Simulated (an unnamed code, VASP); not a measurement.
**Cross-check of Te2Au between VASP and the unnamed code**

One calculation is typed for both programs; each brings its own data sets. How far apart do they land? The cell is taken from a series of runs on this material, whose earlier steps may have relaxed, scaled, displaced or heated it; both programs get it as it stands.

Main program and level: unnamed code; plane waves, with VASP 6.6.1 beside it; PBE.

### Step 1. Starting point

Symmetry: C2/m, No. 12, monoclinic system. Conventional cell: a = 7.195 Å, b = 4.415 Å, c = 5.070 Å, α = 90.00°, β = 90.04°, γ = 90.00°. Nearest to Te lie 3 Au at 2.67 to 2.98 Å. Au has 6 Te at 2.67 to 2.98 Å nearest. Farther neighbours and most contacts between anions are not listed.

### Step 2. VASP: relaxation of cell and atoms, PBE

The relaxed volume is the usual yardstick between codes: in a stiff, nearly cubic crystal its relative difference is about their pressure difference at one cell divided by the bulk modulus.

Lines of VASP's logs that name or quote its potential files are left out.

File INCAR:

```
SYSTEM = Te2Au
PREC = Accurate
ENCUT = 500
EDIFF = 1E-07
NELM = 120
ISMEAR = 1
SIGMA = 0.25
LREAL = .FALSE.
ALGO = Normal
GGA = PE
NBANDS = 17
LASPH = .TRUE.
LORBIT = 11
LWAVE = .FALSE.
LCHARG = .FALSE.
ISIF = 3
IBRION = 2
NSW = 80
EDIFFG = -0.005
GGA_COMPAT = .FALSE.
NELMIN = 4
KPAR = 2
```

File POSCAR:

```
Te2Au
1.0
    3.5973500000     -2.2073000000      0.0000000000
    3.5973500000      2.2073000000      0.0000000000
   -0.0033630000      0.0000000000      5.0702990000
Te Au
2 1
Direct
    0.6893500290      0.6893500290      0.2883299387
    0.3106499710      0.3106499710      0.7116700613
    0.0000000000      0.0000000000      0.0000000000
```

File KPOINTS:

```
Automatic mesh
0
Gamma
12 12 10
0 0 0
```

The projector-augmented-wave data sets are Te and Au (PBE family, release 64).

Started as:

```sh
$ mpirun -np 2 vasp_std
```

Numbers of over 12 decimals in the logs are rounded to 6 here.

The log of the run:

```text
[banner, memory and clock lines left out]
running    2 mpi-ranks, on    1 nodes
 distrk:  each k-point on    1 cores,    2 groups
 distr:  one band on    1 cores,    1 groups

 POSCAR found type information on POSCAR TeAu
 POSCAR found :  2 types and       3 ions
 LDA part: xc-table for (Slater+PW92), standard interpolation
 POSCAR, INCAR and KPOINTS ok, starting setup
 FFT: planning ... GRIDC
 FFT: planning ... GRID_SOFT
 FFT: planning ... GRID
 WAVECAR not read
 entering main loop
       N       E                     dE             d eps       ncg     rms          rms(c)
DAV:   1     0.108757008933E+03    0.10876E+03   -0.93253E+03 13628   0.108E+03
DAV:   2    -0.579899900546E+01   -0.11456E+03   -0.11172E+03 16996   0.203E+02
DAV:   3    -0.101733855051E+02   -0.43744E+01   -0.43391E+01 16014   0.404E+01
DAV:   4    -0.102320250766E+02   -0.58640E-01   -0.58618E-01 18607   0.496E+00
DAV:   5    -0.102329259174E+02   -0.90084E-03   -0.90081E-03 16976   0.506E-01    0.126E+01
DAV:   6    -0.974707876735E+01    0.48585E+00   -0.35423E+00 13961   0.182E+01    0.951E+00
DAV:   7    -0.969894423459E+01    0.48135E-01   -0.30470E-01 13871   0.568E+00    0.432E+00
DAV:   8    -0.969447877574E+01    0.44655E-02   -0.39501E-02 14808   0.122E+00    0.101E+00
DAV:   9    -0.969263110249E+01    0.18477E-02   -0.82070E-03 15528   0.928E-01    0.353E-01
DAV:  10    -0.969263786248E+01   -0.67600E-05   -0.73322E-04 16100   0.169E-01    0.904E-02
DAV:  11    -0.969262866696E+01    0.91955E-05   -0.64595E-05 16674   0.683E-02    0.331E-02
DAV:  12    -0.969262906866E+01   -0.40170E-06   -0.19076E-05 16168   0.379E-02    0.225E-02
DAV:  13    -0.969262867532E+01    0.39333E-06   -0.16279E-06 14865   0.101E-02    0.923E-03
DAV:  14    -0.969262866303E+01    0.12292E-07   -0.47177E-07 15704   0.565E-03
   1 F= -.96926287E+01 E0= -.96929276E+01  d E =-.969263E+01
[... from here on, the cycles between the ionic steps are left out ...]
   2 F= -.97102375E+01 E0= -.97106039E+01  d E =-.176088E-01
   3 F= -.97161199E+01 E0= -.97165398E+01  d E =-.234912E-01
  16 F= -.97321683E+01 E0= -.97323049E+01  d E =-.482143E-03
  17 F= -.97323874E+01 E0= -.97325306E+01  d E =-.219048E-03
  18 F= -.97327892E+01 E0= -.97329543E+01  d E =-.620870E-03
  19 F= -.97323146E+01 E0= -.97324908E+01  d E =-.146236E-03
  20 F= -.97328372E+01 E0= -.97330106E+01  d E =-.668888E-03
  21 F= -.97328869E+01 E0= -.97330701E+01  d E =-.497181E-04
  22 F= -.97328956E+01 E0= -.97330854E+01  d E =-.583994E-04
  23 F= -.97329030E+01 E0= -.97330951E+01  d E =-.738549E-05
  24 F= -.97329134E+01 E0= -.97331124E+01  d E =-.177923E-04
 curvature:  -3.20 expect dE=-0.395E-04 dE for cont linesearch -0.107E-06
 trial: gam= 1.00179 g(F)=  0.343E-05 g(S)=  0.892E-05 ort = 0.857E-06 (trialstep = 0.687E+00)
 search vector abs. value=  0.362E-04
 bond charge predicted
       N       E                     dE             d eps       ncg     rms          rms(c)
DAV:   1    -0.973292133681E+01   -0.80098E-05   -0.50458E-04 14036   0.132E-01    0.124E-02
DAV:   2    -0.973292095653E+01    0.38028E-06   -0.15397E-05 15567   0.261E-02    0.629E-03
DAV:   3    -0.973292033044E+01    0.62609E-06   -0.68236E-07 16894   0.670E-03    0.317E-03
DAV:   4    -0.973292010924E+01    0.22120E-06   -0.23896E-07 11176   0.367E-03    0.850E-04
DAV:   5    -0.973292007839E+01    0.30853E-07   -0.21045E-08  7049   0.104E-03
  25 F= -.97329201E+01 E0= -.97331191E+01  d E =-.666059E-05
 trial-energy change:   -0.000007  1 .order   -0.000007   -0.000009   -0.000005
 step:   1.7115(harm=  1.7115)  dis= 0.00129  next Energy=    -9.732925 (dE=-0.113E-04)
 reached required accuracy - stopping structural energy minimisation
```

From OUTCAR (step 2):

```text
ion  position               nearest neighbor table
   1  0.689  0.689  0.288-   3 2.67   3 2.98   3 2.98   2 3.20   2 3.20   2 3.47
   2  0.311  0.311  0.712-   3 2.67   3 2.98   3 2.98   1 3.20   1 3.20   1 3.47
   3  0.000  0.000  0.000-   1 2.67   2 2.67   1 2.98   1 2.98   2 2.98   2 2.98

  LATTYP: Found a base centered monoclinic cell.
 ALAT       =     7.1947000000
 B/A-ratio  =     0.6135905597
 C/A-ratio  =     0.7047271068
 COS(beta)  =    -0.0006632743

 Subroutine GETGRP returns: Found  4 space group operations
 (whereof  4 operations were pure point group operations)

The static configuration has the point symmetry C_2h.

 Found    398 irreducible k-points:

   k-points           NKPTS =    398   k-points in BZ     NKDIM =    398   number of bands    NBANDS=     17

   dimension x,y,z NGX =    32 NGY =   32 NGZ =   40
   dimension x,y,z NGXF=    64 NGYF=   64 NGZF=   80

   ENCUT  =  500.0 eV  36.75 Ry    6.06 a.u.   7.70  7.70  9.24*2*pi/ulx,y,z

   NELECT =      23.0000    total number of electrons

 k-points in reciprocal lattice and weights: Automatic mesh
   0.00000000  0.00000000  0.00000000       0.001
   0.08333333  0.00000000  0.00000000       0.003
   0.16666667  0.00000000  0.00000000       0.003
   0.25000000 -0.00000000  0.00000000       0.003
   0.33333333  0.00000000  0.00000000       0.003
   0.41666667  0.00000000  0.00000000       0.003
   0.50000000 -0.00000000  0.00000000       0.001
   0.08333333  0.08333333  0.00000000       0.001
   0.16666667  0.08333333  0.00000000       0.003
[...]
-0.41666667  0.41666667  0.50000000       0.001
   0.50000000  0.50000000  0.50000000       0.001

 average (electrostatic) potential at core
       1 -87.7146       2 -87.7146       3 -66.7576

 E-fermi :   7.3073

 k-point     1 :       0.0000    0.0000    0.0000
  band No.  band energies     occupation
    ...
      8       3.7575      2.00000
      9       6.5858      2.00035
     10       6.6944      2.00287
     11       7.2394      1.44120
     12       7.2576      1.32908
     13       8.3181     -0.00000
     14      10.0286     -0.00000
     15      10.5910     -0.00000
     16      12.8282      0.00000
     17      13.5833      0.00000

 k-point     2 :       0.0833    0.0000    0.0000
  band No.  band energies     occupation
    ...
      7       2.9148      2.00000
      8       3.7290      2.00000
      9       5.8936      2.00000
     10       6.3407      2.00000
     11       6.8823      2.03711
     12       7.7084     -0.04570
     13       8.7185     -0.00000
     14      10.4501     -0.00000
     15      10.7410     -0.00000
     16      12.6420      0.00000
    ...

 k-point     3 :       0.1667    0.0000    0.0000
  band No.  band energies     occupation
    ...
      7       2.8943      2.00000
      8       3.6163      2.00000
      9       4.9389      2.00000
     10       5.6927      2.00000
     11       6.3587      2.00000
     12       8.1770     -0.00001
     13       8.9246     -0.00000
     14      10.9400     -0.00000
     15      11.2894     -0.00000
     16      12.6902      0.00000
    ...

  Total        0.0071283     -0.0082932     -0.0010854      0.0000000      0.0000000     -0.0074610
  in kB        0.1423338     -0.1655947     -0.0216723      0.0000000      0.0000000     -0.1489771
  external PRESSURE =      -0.0149777 kB  Pullay stress =       0.0000000 kB

  energy-cutoff  :      500.00
  volume of cell :       80.24
      direct lattice vectors                 reciprocal lattice vectors
     3.656782225 -2.115610520  0.001927417     0.136732220 -0.236338398  0.000025165
     3.656782225  2.115610520  0.001927417     0.136732220  0.236338398  0.000025165
    -0.000954457  0.000000000  5.185899099    -0.000101637  0.000000000  0.192830575

 POSITION                                       TOTAL-FORCE (eV/Angst)
 -----------------------------------------------------------------------------------
      4.96159      0.00000      1.50156        -0.002236     -0.000000      0.002378
      2.35102      0.00000      3.68819         0.002236     -0.000000     -0.002378
      0.00000     -0.00000      0.00000         0.000000      0.000000      0.000000
 -----------------------------------------------------------------------------------
    total drift:                               -0.000000      0.000000     -0.000000

  FREE ENERGIE OF THE ION-ELECTRON SYSTEM (eV)
  ---------------------------------------------------
  free  energy   TOTEN  =        -9.7329200784 eV

  energy  without entropy=       -9.7335171651  energy(sigma->0) =       -9.73311911

 reached required accuracy - stopping structural energy minimisation

 total charge
# of ion       s       p       d       tot
------------------------------------------
    1        1.419   1.799   0.053   3.271
    2        1.419   1.799   0.053   3.271
    3        0.600   0.365   8.682   9.647
--------------------------------------------------
tot          3.438   3.964   8.787  16.189

[... 3 further parts left out ...]
```

The run keeps the 4 symmetry operations of its start, so it cannot find a distortion of lower symmetry.

### Step 3. The unnamed code: relaxation of cell and atoms, PBE

The unnamed code runs on its default PAW (the set named soft_2) files.

The same cell, functional, mesh and smearing now go to the unnamed code, which takes its cutoff from its data sets.

File input.yaml:

```yaml
crystal:
  lattice:
    - [3.59735, -2.2073, 0.0]
    - [3.59735, 2.2073, 0.0]
    - [-0.0033627501, 0.0, 5.0702988849]
  atoms:
    - { symbol: Te, position: [0.68935, 0.68935, 0.28833] }
    - { symbol: Te, position: [0.31065, 0.31065, 0.71167] }
    - { symbol: Au, position: [0.0, 0.0, 0.0] }
kpoints:
  mp_grid: { grid: [12, 12, 10] }
hamiltonian:
  xc: pbe
scf:
  occupations: { method: methfessel_paxton, width: 0.25 }
output:
  forces: true
  stress: true
  eigenvalues: true
relax:
  adjacent_minimum: "off"
  f_tol: 0.005
  max_steps: 60
  cell: { stress_tol: 0.03 }
```

Started as:

```sh
$ dft run input.yaml --threads 8 --pin off --max-ram 16384MiB --backend cpu --events-out ev --progress --plain --runs-dir out
```

The log of the run:

```text
Engine: dft, x86_64-unknown-linux-gnu
Pseudopotentials: kind: paw
Pseudopotential: Te, paw, valence charge 16, recommended cutoff 420 eV (normal), Te.paw
Pseudopotential: Au, paw, valence charge 19, recommended cutoff 420 eV (normal), Au.paw
Functional definition: PBE
  parameter kappa = 0.804
  parameter beta = 0.066725
  exchange = pbe_x(kappa = kappa, mu = beta*pi^2/3)
  correlation = pbe_c(beta = beta)
Crystal: 3 atoms, lattice volume = 80.521 Å³
Basis set: ecut = 420 eV, 1559 PW (Γ), exchange–correlation on 60×60×72 points (8 copies of the dense FFT grid, shifted against one another)
Bands: 31, of which v1, the nominal top of the filled ones, is band 26 counted from 1 (25 counted from 0)
Symmetry: 4 space group operations
Space group: C2/m (ITA 12), of the structure as read, at distance tolerance 4.3e-5 Å
k-points: 398 of 1440
Non-local potential: Te, projectors of the file, l = 0: 2, l = 1: 2, l = 2: 2, l = 3: 2
Non-local potential: Au, projectors of the file, l = 0: 3, l = 1: 2, l = 2: 2, l = 3: 1
PAW form: soft (Blöchl's): semilocal exchange-correlation on the pseudo side does not see the compensation charge
PAW one-centre angular grid: Te, 590 points (default); XC on 64 Gauss nodes
PAW one-centre angular grid: Au, 590 points (default); XC on 64 Gauss nodes
Initial density: superposition of atomic densities (neutral atoms: chi_scale 0, normalization atom), corrected by the library's trained network
Initial wavefunctions: pseudopotential atomic-orbital guess
Functional: x = pbe(κ = 0.804, μ = 0.219515), c = pbe(β = 0.066725)
SCF iter   1: F=—  HF=-27109.415443 eV  |F-HF|=—  |Δ(HF+E_count)|=         —  Δρ=1.62e-3  dr2=1.69e-3  ethr=1.77e-3  ⟨swp⟩=6.2  Hψ=50934  notcnv=0
preconditioner: auto → LDOS  [metal: Δε(μ)=0.005 eV  Ē_g=9.270 eV  σ=0.250 eV  W_gap=0.02  n_scr=22 (ndim 8)  ℏωp=19.8 eV  f_vac=0.014  D(μ)=1.38/eV (n_scr^D=8)  β→1.0]
SCF iter   2: F=—  HF=-27109.416099 eV  |F-HF|=—  |Δ(HF+E_count)|=   6.57e-4  S|Δr|=    0.00e0  Δρ=6.81e-4  dr2=4.13e-4  ethr=3.31e-6  ⟨swp⟩=2.8  Hψ=26413  notcnv=0
SCF iter   3: F=—  HF=-27109.415992 eV  |F-HF|=—  |Δ(HF+E_count)|=   1.07e-4  S|Δr|=    0.00e0  Δρ=2.10e-4  dr2=3.62e-5  ethr=8.10e-7  ⟨swp⟩=2.0  Hψ=21228  notcnv=0
SCF iter   4: F=—  HF=-27109.415993 eV  |F-HF|=—  |Δ(HF+E_count)|=   6.68e-7  S|Δr|=    0.00e0  Δρ=5.96e-5  dr2=2.42e-6  ethr=7.10e-8  ⟨swp⟩=2.0  Hψ=20902  notcnv=0
SCF iter   5: F=—  HF=-27109.415993 eV  |F-HF|=—  |Δ(HF+E_count)|=   4.20e-7  S|Δr|=    0.00e0  Δρ=1.31e-5  dr2=1.11e-7  ethr=4.74e-9  ⟨swp⟩=2.0  Hψ=20923  notcnv=0
SCF iter   6: F=-27109.415993 eV  HF=-27109.415993 eV  |F-HF|=1.14e-8  |Δ(HF+E_count)|=   4.14e-8  S|Δr|=    0.00e0  Δρ=4.40e-6  dr2=1.94e-8  ethr=1.96e-10  ⟨swp⟩=7.7  Hψ=55721  notcnv=0
SCF 1 converged in 6 iterations: F = -27109.415993 eV  dr2 = 1.94e-8
  greatest PAW one-centre occupation: 1.000 electrons in one spin orbital (limit 2), on the Au atom at site 2 (counted from 0), in its partial waves of l = 0
relax step   1: F+E_penalty+E_count = -27109.41599317 eV  Δ(F+E_penalty+E_count) = +0.000e0 eV  max|allowed force component| = 1.995e-1 eV/Å  Δτ_max = 0.0000 Å  P = +1.356 GPa  Ω = 80.521 Å³  (6 SCF iters, dr2 threshold 1.00e-7 eV, accepted)
[...]
relax step   9: F+E_penalty+E_count = -27109.45690103 eV  Δ(F+E_penalty+E_count) = -5.054e-8 eV  max|allowed force component| = 3.110e-3 eV/Å  Δτ_max = 0.0000 Å  P = -0.013 GPa  Ω = 80.400 Å³  stress off target by 3.13e-2 GPa  SCF on the basis re-selected at this cell (its energy is not comparable with the rows above)  (6 SCF iters)
[...]
relax step  10: F+E_penalty+E_count = -27109.45691378 eV  Δ(F+E_penalty+E_count) = -1.275e-5 eV  max|allowed force component| = 1.106e-3 eV/Å  Δτ_max = 0.0013 Å  P = +0.000 GPa  Ω = 80.398 Å³  energy of the carried Pulay correction = +3.446e-7 eV  (5 SCF iters, dr2 threshold 2.46e-9 eV, accepted)
[...]
relax step  11: F+E_penalty+E_count = -27109.45691349 eV  Δ(F+E_penalty+E_count) = +2.872e-7 eV  max|allowed force component| = 1.108e-3 eV/Å  Δτ_max = 0.0000 Å  P = +0.000 GPa  Ω = 80.398 Å³  stress off target by 6.64e-3 GPa  SCF on the basis re-selected at this cell (its energy is not comparable with the rows above)  (4 SCF iters)
basis re-selected at this cell: Δ(F+E_penalty+E_count) = +2.872e-7 eV, ΔP = -0.000 GPa vs the last step (what re-selecting the basis moved, of the pressure what is left beyond the Pulay correction that the steps carried, after the strain that the cell walked since its last selection, with what the two solves' SCF thresholds leave and, on support functions, any second-order correction that the steps lacked; it is no m [...]
SCF converged after 4 iterations
Stability not checked: this state was not tested for a lower state beside it, because cold or Methfessel-Paxton smearing, or corrected tetrahedra, fill the levels in a way that the test cannot read (fill_not_monotonic; see scf.lower_state_search)
Free energy (F): -27109.456913 eV
Harris-Foulkes:  -27109.456913 eV  (|F-HF|=7.28e-12)
Internal energy: -27109.457477 eV  (E = F + TS)
E sigma→0 (E₀):  -27109.457054 eV
Entropy (-TS):   0.000563 eV (0.188 meV/atom)
Fermi energy:    12.025844 eV
--- Per-component energies (eV) ---
  E_band       = -805.992071
  E_kinetic    = 964.110183
  E_local      = -4697.299429  (includes V_loc(G=0)·N_el)
  E_nonlocal   = -547.945571
  E_hartree    = 2539.298194
  E_xc         = -476.351373
  E_vxc        = -483.183959  (∫ρ·V_xc dr)
  E_paw        = -19030.471321  (= ΣΔE_a)
  E_vpaw       = -1120.270719  (= ΣTr[D̂ρ^β])
  E_aug_tail   = 0.001056  (compensation charges beyond the density's cutoff)
  E_ewald      = -5860.799215
  E_smearing   = 0.000563  (= −TS)
  E_closure    = -0.000000  (closes the sum)
  Σ components = -27109.456913   (vs F -27109.456913, Δ=0.00e0)
--- Forces (eV/Å), atoms counted from 1 ---
  atom   1  Te     0.00049340    -0.00000000     0.00110809
  atom   2  Te    -0.00049340     0.00000000    -0.00110809
  atom   3  Au    -0.00000000     0.00000000     0.00000000
  max |Σ_I F_I| component: 6.31e-30 eV/Å
--- Stress (GPa, compression-positive) ---
        0.000201      -0.000000      -0.005223
       -0.000000      -0.002593       0.000000
       -0.005223       0.000000       0.002403
  P = ⅓ Tr σ = 0.0000 GPa (0.000 kbar)
--- Band table (eV; the first three rows and the last of 398) ---
  k-point 0: bands = [... 22 lower, 11.3100, 11.4244, 11.9471, 11.9742, 13.0292, 14.7473, 15.3206, 17.5864, ... 1 higher]
  k-point 1: bands = [... 22 lower, 11.1922, 11.2187, 12.1187, 12.1791, 12.8167, 14.7085, 15.5942, 17.5117, ... 1 higher]
  k-point 2: bands = [... 22 lower, 10.9107, 10.9860, 12.1265, 12.5524, 12.5622, 14.8589, 16.0504, 17.3269, ... 1 higher]
  k-point 397: bands = [... 22 lower, 8.0486, 10.4766, 10.9851, 11.1734, 12.1574, 16.0464, 17.0450, 18.7481, ... 1 higher]
--- Relaxed structure (9 steps of the walk, 9 accepted, 2 SCFs on fresh bases) ---
  F+E_penalty+E_count = -27109.45691349 eV   max|allowed force component| = 1.108e-3 eV/Å   (the final SCF, on the basis selected at the relaxed cell)
  cell:  # Å, volume = 80.3979 Å³
    - [3.659294, -2.116878, 0.00162819]
    - [3.659294, 2.116878, 0.00162819]
    - [-0.00112579, -2.6456728055304456e-17, 5.189449]
  atoms:
    - { symbol: Te, position: [0.678221, 0.678221, 0.288934] }
    - { symbol: Te, position: [0.321779, 0.321779, 0.711066] }
    - { symbol: Au, position: [1.6068756351167588e-19, 1.6068756351167588e-19, -1.1404478745444603e-19] }
```

Elapsed: 91 s, on 8 threads of Intel Xeon at 2.70GHz, shared host; peak memory 1.1 GiB.

In the SCF lines HF is the Harris–Foulkes energy and dr2 the Hartree energy of the density residual, in eV; the loop may stop once dr2 is under the threshold and the program's other checks hold. Hψ counts applications of the Hamiltonian.

### Step 4. Differences

Known differences besides the potentials themselves: the data sets hold 51 valence electrons in the unnamed code (on its default PAW (the set named soft_2) files) and 23 in VASP; the cutoff is 420 eV in the unnamed code and 500 eV in VASP; the unnamed code adds a Pulay correction to the stress that steers its cell, VASP none. Total energies have different zeros and are not compared.

Both answers:

| quantity | unnamed code | VASP | difference |
| --- | --- | --- | --- |
| volume (Å³) | 80.40 | 80.24 | +0.20 % |
| edge a after relaxation, in the typed setting (Å) | 4.228 | 4.225 | +0.07 % |
| edge c after relaxation, in the typed setting (Å) | 5.189 | 5.186 | +0.07 % |

### Step 5. Summary of results

| Item | Value |
| --- | --- |
| difference in volume (relaxation of cell and atoms, PBE) | 0.20 % |

What this shows: The difference in volume is 0.20 % (relaxation of cell and atoms, PBE), within the 1.2 % picked in this series as the mark of a large difference, as far as the stopping tolerances let one tell. The data sets hold unlike numbers of valence electrons (51 in the unnamed code and 23 in VASP), so part of the differences may come from the potentials. Such differences can come from data sets, numerical settings and the points named under the comparisons, not from the functional's error against experiment.

[Lines on the potential files, build, host, timing and source positions are cut from VASP's logs without a mark.]

[Logs are printed without paths, hosts, clocks, repeated set-up lines and the standing remarks that a program may print on its own settings, such as how far it seeks lower states.]

[Hosts, paths, dates, database ids (printed as entryN), source tags and the programs' standing remarks are cut or masked in the printed files.]

[VASP runs that did not converge can be left out without a line of their own.]
